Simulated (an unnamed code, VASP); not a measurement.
## Sc11In3 in two plane-wave programs

Aim: how closely do two programs agree when they are given the same cell, functional and k mesh? The structure shown is the end of the VASP relaxation below.

Method: plane waves, with VASP 6.6.1 beside it; single point at PBE, in the unnamed code.

## (1) The starting structure

The cell holds 14 atoms: 11 Sc and 3 In. Cell: a = 4.530 Å, b = 4.530 Å, c = 28.591 Å, α = 90.0°, β = 90.0°, γ = 90.0°. It derives from Sc3In. The (1 0 0) slab of Sc3In, cut from the database cell (so at first; earlier steps may have moved the atoms). Vacuum lies along c.

## (2) VASP: relaxation, PBE

This run makes the geometry at which the two programs are then compared.

Lines of VASP's logs that name or quote its potential files are left out.

The input, INCAR:

```
SYSTEM = Sc11In3
PREC = Normal
ENCUT = 300
EDIFF = 1E-05
NELM = 120
ISMEAR = 0
SIGMA = 0.05
LREAL = Auto
ALGO = Fast
GGA = PE
NBANDS = 80
LORBIT = 11
LWAVE = .FALSE.
LCHARG = .FALSE.
KPAR = 2
NCORE = 2
IBRION = 2
NSW = 40
ISIF = 2
EDIFFG = -0.03
POTIM = 0.4
MAXMIX = 40
IDIPOL = 3
LDIPOL = .TRUE.
DIPOL = 0.5 0.5 0.5
```

The input, POSCAR:

```
Sc11In3
1.0
    4.5304088233      0.0000000000      0.0000000000
    0.0000000000      4.5304088233      0.0000000000
    0.0000000000      0.0000000000     28.5912264699
Sc In
11 3
Selective dynamics
Direct
    0.5000000000      0.0000000000      0.2623182300  F F F
    0.0000000000      0.5000000000      0.2623182300  F F F
    0.5000000000      0.5000000000      0.3415454900  F F F
    0.5000000000      0.0000000000      0.4207727400  F F F
    0.0000000000      0.5000000000      0.4207727400  F F F
    0.5000000000      0.5000000000      0.5000000000  T T T
    0.5000000000      0.0000000000      0.5792272600  T T T
    0.0000000000      0.5000000000      0.5792272600  T T T
    0.5000000000      0.5000000000      0.6584545100  T T T
    0.5000000000      0.0000000000      0.7376817700  T T T
    0.0000000000      0.5000000000      0.7376817700  T T T
    0.0000000000      0.0000000000      0.3415454900  F F F
    0.0000000000      0.0000000000      0.5000000000  T T T
    0.0000000000      0.0000000000      0.6584545100  T T T
```

The input, KPOINTS:

```
Automatic mesh
0
Gamma
4 4 1
0 0 0
```

The projector-augmented-wave data sets are Sc_sv and In (PBE family, release 64).

Command:

```console
mpirun -np 4 vasp_std
```

Numbers of over 12 decimals in the logs are rounded to 6 here.

The log of the run:

```text
[banner, memory and clock lines left out]
running    4 mpi-ranks, on    1 nodes
 distrk:  each k-point on    2 cores,    2 groups
 distr:  one band on    2 cores,    1 groups

 POSCAR found type information on POSCAR ScIn
 POSCAR found :  2 types and      14 ions
 LDA part: xc-table for (Slater+PW92), standard interpolation
 POSCAR, INCAR and KPOINTS ok, starting setup
 FFT: planning ... GRIDC
 FFT: planning ... GRID_SOFT
 FFT: planning ... GRID
 WAVECAR not read
 entering main loop
       N       E                     dE             d eps       ncg     rms          rms(c)
DAV:   1     0.196637780209E+04    0.19664E+04   -0.49078E+04  1304   0.982E+02
DAV:   2     0.840152160239E+02   -0.18824E+04   -0.18579E+04  1232   0.579E+02
DAV:   3    -0.784708042452E+02   -0.16249E+03   -0.15641E+03  1640   0.222E+02
DAV:   4    -0.888568413369E+02   -0.10386E+02   -0.98066E+01  1560   0.473E+01
DAV:   5    -0.894613290223E+02   -0.60449E+00   -0.56843E+00  1568   0.998E+00    0.204E+01
RMM:   6    -0.126765642031E+03   -0.37304E+02   -0.17959E+02  1213   0.412E+01    0.198E+01
RMM:   7    -0.793890904267E+02    0.47377E+02   -0.18155E+01  1075   0.277E+01    0.100E+01
RMM:   8    -0.162214838986E+03   -0.82826E+02   -0.89344E+01  1256   0.259E+01    0.229E+01
RMM:   9    -0.779334240378E+02    0.84281E+02   -0.77010E+00  1130   0.141E+01    0.795E+00
RMM:  10    -0.777811523955E+02    0.15227E+00   -0.56781E+00  1211   0.601E+00    0.801E+00
RMM:  11    -0.777301632132E+02    0.50989E-01   -0.19640E+00  1184   0.495E+00    0.740E+00
RMM:  12    -0.762871621017E+02    0.14430E+01   -0.15330E+00  1224   0.402E+00    0.372E+00
RMM:  13    -0.761905967336E+02    0.96565E-01   -0.59417E-01  1191   0.263E+00    0.364E+00
RMM:  14    -0.760172860801E+02    0.17331E+00   -0.29414E-01  1218   0.199E+00    0.205E+00
[...]
RMM:  27    -0.759435350260E+02   -0.13219E-03   -0.17734E-04   801   0.300E-02    0.425E-02
RMM:  28    -0.759436310847E+02   -0.96059E-04   -0.11208E-04   718   0.258E-02    0.144E-02
RMM:  29    -0.759437862948E+02   -0.15521E-03   -0.71298E-05   739   0.211E-02    0.319E-02
RMM:  30    -0.759438444849E+02   -0.58190E-04   -0.37246E-05   632   0.180E-02    0.615E-03
RMM:  31    -0.759438950729E+02   -0.50588E-04   -0.18668E-05   605   0.138E-02    0.319E-03
RMM:  32    -0.759439457406E+02   -0.50668E-04   -0.13230E-05   593   0.116E-02    0.121E-02
RMM:  33    -0.759439699853E+02   -0.24245E-04   -0.92501E-06   572   0.116E-02    0.787E-03
RMM:  34    -0.759439792552E+02   -0.92699E-05   -0.61751E-06   486   0.724E-03
   1 F= -.75943979E+02 E0= -.75911629E+02  d E =-.759440E+02
[...]
2 F= -.75946926E+02 E0= -.75914444E+02  d E =-.294634E-02
[...]
3 F= -.75950319E+02 E0= -.75917614E+02  d E =-.633967E-02
 curvature:  -1.67 expect dE=-0.159E-03 dE for cont linesearch -0.115E-04
 ZBRENT: extrapolating
 opt :   3.4949  next Energy=   -75.950331 (dE=-0.635E-02)
 bond charge predicted
       N       E                     dE             d eps       ncg     rms          rms(c)
DAV:   1    -0.759503105917E+02    0.30337E-05   -0.14479E-02  1384   0.106E+00    0.341E-02
RMM:   2    -0.759503474343E+02   -0.36843E-04   -0.55706E-04  1047   0.107E-01    0.103E-02
RMM:   3    -0.759503578459E+02   -0.10412E-04   -0.78011E-05   799   0.528E-02    0.619E-03
RMM:   4    -0.759503609693E+02   -0.31234E-05   -0.27019E-05   569   0.275E-02
   4 F= -.75950361E+02 E0= -.75917649E+02  d E =-.638171E-02
 curvature:  -1.78 expect dE=-0.178E-03 dE for cont linesearch -0.413E-06
 trial: gam= 0.02054 g(F)=  0.997E-04 g(S)=  0.000E+00 ort = 0.284E-04 (trialstep = 0.150E+01)
 search vector abs. value=  0.102E-03
 reached required accuracy - stopping structural energy minimisation
```

Hardware: 4 MPI ranks of Intel Xeon 6975P-C (Granite Rapids), shared host.

Parts of OUTCAR (step 2):

```text
ion  position               nearest neighbor table
   1  0.500  0.000  0.262-   2 3.20   2 3.20   2 3.20   2 3.20   3 3.20  12 3.20  12 3.20   3 3.20

  LATTYP: Found a simple tetragonal cell.
 ALAT       =     4.5304088233
 C/A-ratio  =     6.3109594708

 Subroutine GETGRP returns: Found 16 space group operations
 (whereof 16 operations were pure point group operations)

The static configuration has the point symmetry D_4h.

 Found      6 irreducible k-points:

   k-points           NKPTS =      6   k-points in BZ     NKDIM =      6   number of bands    NBANDS=     80

   dimension x,y,z NGX =    20 NGY =   20 NGZ =  126
   dimension x,y,z NGXF=    40 NGYF=   40 NGZF=  252

   ENCUT  =  300.0 eV  22.05 Ry    4.70 a.u.   6.40  6.40 40.38*2*pi/ulx,y,z

   NELECT =     130.0000    total number of electrons

 k-points in reciprocal lattice and weights: Automatic mesh
   0.00000000  0.00000000  0.00000000       0.062
   0.25000000  0.00000000  0.00000000       0.250
   0.50000000  0.00000000  0.00000000       0.125
   0.25000000  0.25000000  0.00000000       0.250
   0.50000000  0.25000000  0.00000000       0.250
   0.50000000  0.50000000  0.00000000       0.062

 dipolmoment           0.000000      0.000000     -0.000266 electrons x Angstroem

 average (electrostatic) potential at core
       1 -50.3667       2 -50.3667       3 -49.8768       4 -50.0412       5 -50.0412
       6 -50.0048       7 -50.0531       8 -50.0531       9 -49.8656      10 -50.3306
      11 -50.3306      12 -40.5677      13 -40.6188      14 -40.5603

 E-fermi :   1.1341

 k-point     1 :       0.0000    0.0000    0.0000
  band No.  band energies     occupation
    ...
     65       0.9375      2.00000
     66       0.9759      1.99999
     67       0.9759      1.99999
     68       1.0347      1.99506
     69       1.1179      1.35450
     70       1.2310      0.00615
     71       1.2469      0.00143
     72       1.2633      0.00026
     73       1.7034      0.00000
     74       1.7034      0.00000
    ...

 k-point     2 :       0.2500    0.0000    0.0000
  band No.  band energies     occupation
    ...
     62       0.8173      2.00000
     63       1.0036      1.99978
     64       1.0541      1.97646
     65       1.1494      0.66643
     66       1.1507      0.63964
     67       1.1880      0.12764
     68       1.3415      0.00000
     69       1.3959      0.00000
     70       1.4089      0.00000
     71       1.4132      0.00000
    ...

 k-point     3 :       0.5000    0.0000    0.0000
  band No.  band energies     occupation
    ...
     58       0.2035      2.00000
     59       0.2729      2.00000
     60       0.2867      2.00000
     61       0.8279      2.00000
     62       0.9264      2.00000
     63       1.1637      0.40321
     64       1.2010      0.05876
     65       1.2094      0.03329
     66       1.2877      0.00001
     67       1.3092      0.00000
    ...

  Total       -3.2743945     -3.2743945     -0.8142596      0.0000000      0.0000000      0.0000000
  in kB       -8.9399278     -8.9399278     -2.2231354      0.0000000      0.0000000      0.0000000
  external PRESSURE =      -6.7009970 kB  Pullay stress =       0.0000000 kB

  energy-cutoff  :      300.00
  volume of cell :      586.82
      direct lattice vectors                 reciprocal lattice vectors
     4.530408823  0.000000000  0.000000000     0.220730631  0.000000000  0.000000000
     0.000000000  4.530408823  0.000000000     0.000000000  0.220730631  0.000000000
     0.000000000  0.000000000 28.591226470     0.000000000  0.000000000  0.034975764

 POSITION                                       TOTAL-FORCE (eV/Angst)
 -----------------------------------------------------------------------------------
      2.26520      0.00000      7.50000         0.000000      0.000000      0.100750
      0.00000      2.26520      7.50000        -0.000000      0.000000      0.100750
      2.26520      2.26520      9.76520         0.000000     -0.000000     -0.208108
      2.26520      0.00000     12.03041        -0.000000      0.000000      0.061960
      0.00000      2.26520     12.03041        -0.000000      0.000000      0.061960
      2.26520      2.26520     14.29562        -0.000000      0.000000     -0.022771
      2.26520      4.53041     16.55241        -0.000000      0.000000      0.022733
      0.00000      2.26520     16.55241        -0.000000      0.000000      0.022733
      2.26520      2.26520     18.85329        -0.000000     -0.000000     -0.009564
      2.26520      0.00000     21.07768        -0.000000     -0.000000     -0.006226
      0.00000      2.26520     21.07768        -0.000000     -0.000000     -0.006226
      0.00000      0.00000      9.76520        -0.000000      0.000000     -0.145138
      0.00000      0.00000     14.29563         0.000000      0.000000     -0.002123
      0.00000      0.00000     18.84563        -0.000000      0.000000      0.029270
 -----------------------------------------------------------------------------------
    total drift:                               -0.000000      0.000000      0.014017

  FREE ENERGIE OF THE ION-ELECTRON SYSTEM (eV)
  ---------------------------------------------------
  free  energy   TOTEN  =       -75.9503609693 eV

  energy  without entropy=      -75.8849377797  energy(sigma->0) =      -75.91764937

 reached required accuracy - stopping structural energy minimisation

 vacuum level on the upper side and lower side of the slab         4.283         4.279

 total charge
# of ion       s       p       d       tot
------------------------------------------
    1        2.259   6.059   1.013   9.331
    2        2.259   6.059   1.013   9.331
    3        2.251   6.101   1.048   9.400
    4        2.253   6.100   1.040   9.394
    5        2.253   6.100   1.040   9.394
    6        2.252   6.101   1.046   9.399
    7        2.253   6.099   1.037   9.389
    8        2.253   6.099   1.037   9.389
    9        2.252   6.101   1.050   9.403
   10        2.259   6.061   1.019   9.340
   11        2.259   6.061   1.019   9.340
   12        1.239   1.593   0.100   2.932
   13        1.242   1.608   0.098   2.949
   14        1.239   1.595   0.101   2.935
--------------------------------------------------
tot         28.522  71.738  11.664 111.924

[... 3 further parts left out ...]
```

The data set In keeps the semicore shell frozen, which is cheaper and a little less accurate. The run keeps the 8 symmetry operations of its start, so it cannot find a distortion of lower symmetry.

[end of part 1 of 2]

[Lines on the potential files, build, host, timing and source positions are cut from VASP's logs without a mark.]

[Logs are printed without paths, hosts, clocks, repeated set-up lines and the standing remarks that a program may print on its own settings, such as how far it seeks lower states.]

[Hosts, paths, dates, database ids (printed as entryN), source tags and the programs' standing remarks are cut or masked in the printed files.]
